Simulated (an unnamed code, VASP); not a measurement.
# One calculation of CuCl2, two programs

```xyz
3
Lattice="4.6093 0.0000 0.0000 0.0000 4.6093 0.0000 0.0000 0.0000 4.4024" Properties=species:S:1:pos:R:3 pbc="T T T"
Cu    0.0000    0.0000    0.0000
Cl    0.0000    2.3047    0.0000
Cl    2.3047    0.0000    0.0000
```

Change from the starting cell: volume scaled by 1.06.

Alike in both runs: task single point; functional PBEsol; k mesh 6 × 6 × 6; occupations fermi-dirac, width 0.05 eV; no spin polarisation.

|  | VASP | unnamed code |
| --- | --- | --- |
| version | VASP 6.6.1 | unnamed code |
| potentials or method | VASP PAW PBE potentials, release 64 (Cu, Cl) | unnamed-code PAW |
| plane-wave cutoff (eV) | 520 | 420 |
| valence electrons in the cell | 25 | 33 |

```tsv
	VASP	unnamed code	unnamed code less VASP
gap on the k mesh at the Fermi level (eV)	none	none	-
pressure (GPa)	-3.2	-3.2	-0.01
largest component of the traceless stress (GPa)	3.18	3.26	+0.081
```

A gap of «none» marks a metal or a gap that the smearing closes. With one functional, cell and mesh, what is left measures potentials, basis and numerics. The two sets of potentials don't hold the same shells in valence.

Caveats: this functional lacks dispersion, which binds the layers, so the pressure and a relaxed spacing across them are unreliable; an odd number of electrons without spin polarisation forces a metal; a magnetic or distorted state may lie lower; the run has no spin polarisation; semilocal functionals often make such compounds metallic where correlation or magnetic order opens a gap, which also shifts bond lengths; the PAW data sets were made with another functional, which shifts forces and pressure a little (VASP); the PAW data sets come from PBE, with cores solved anew for the run's functional, which leaves a small shift of forces and pressure (unnamed code).

Cost of the runs:

|  | VASP | unnamed code |
| --- | --- | --- |
| wall time | not given | 2.7 s |
| run on | 1 core | 1 thread |
| processor | Intel Xeon 6975P-C (Granite Rapids) | Intel Xeon at 2.3 GHz |
| launch command | `mpirun -np 1 vasp_std > vasp.out` | `dft run input.yaml --threads 1 --pin off --max-ram 3584MiB --backend cpu --events-out ev --progress --plain --runs-dir out` |

Each run was timed once on a shared host, so it is rough. A time includes anything else that the run computed. The unnamed code was a development build. These times show the scale of the cost.
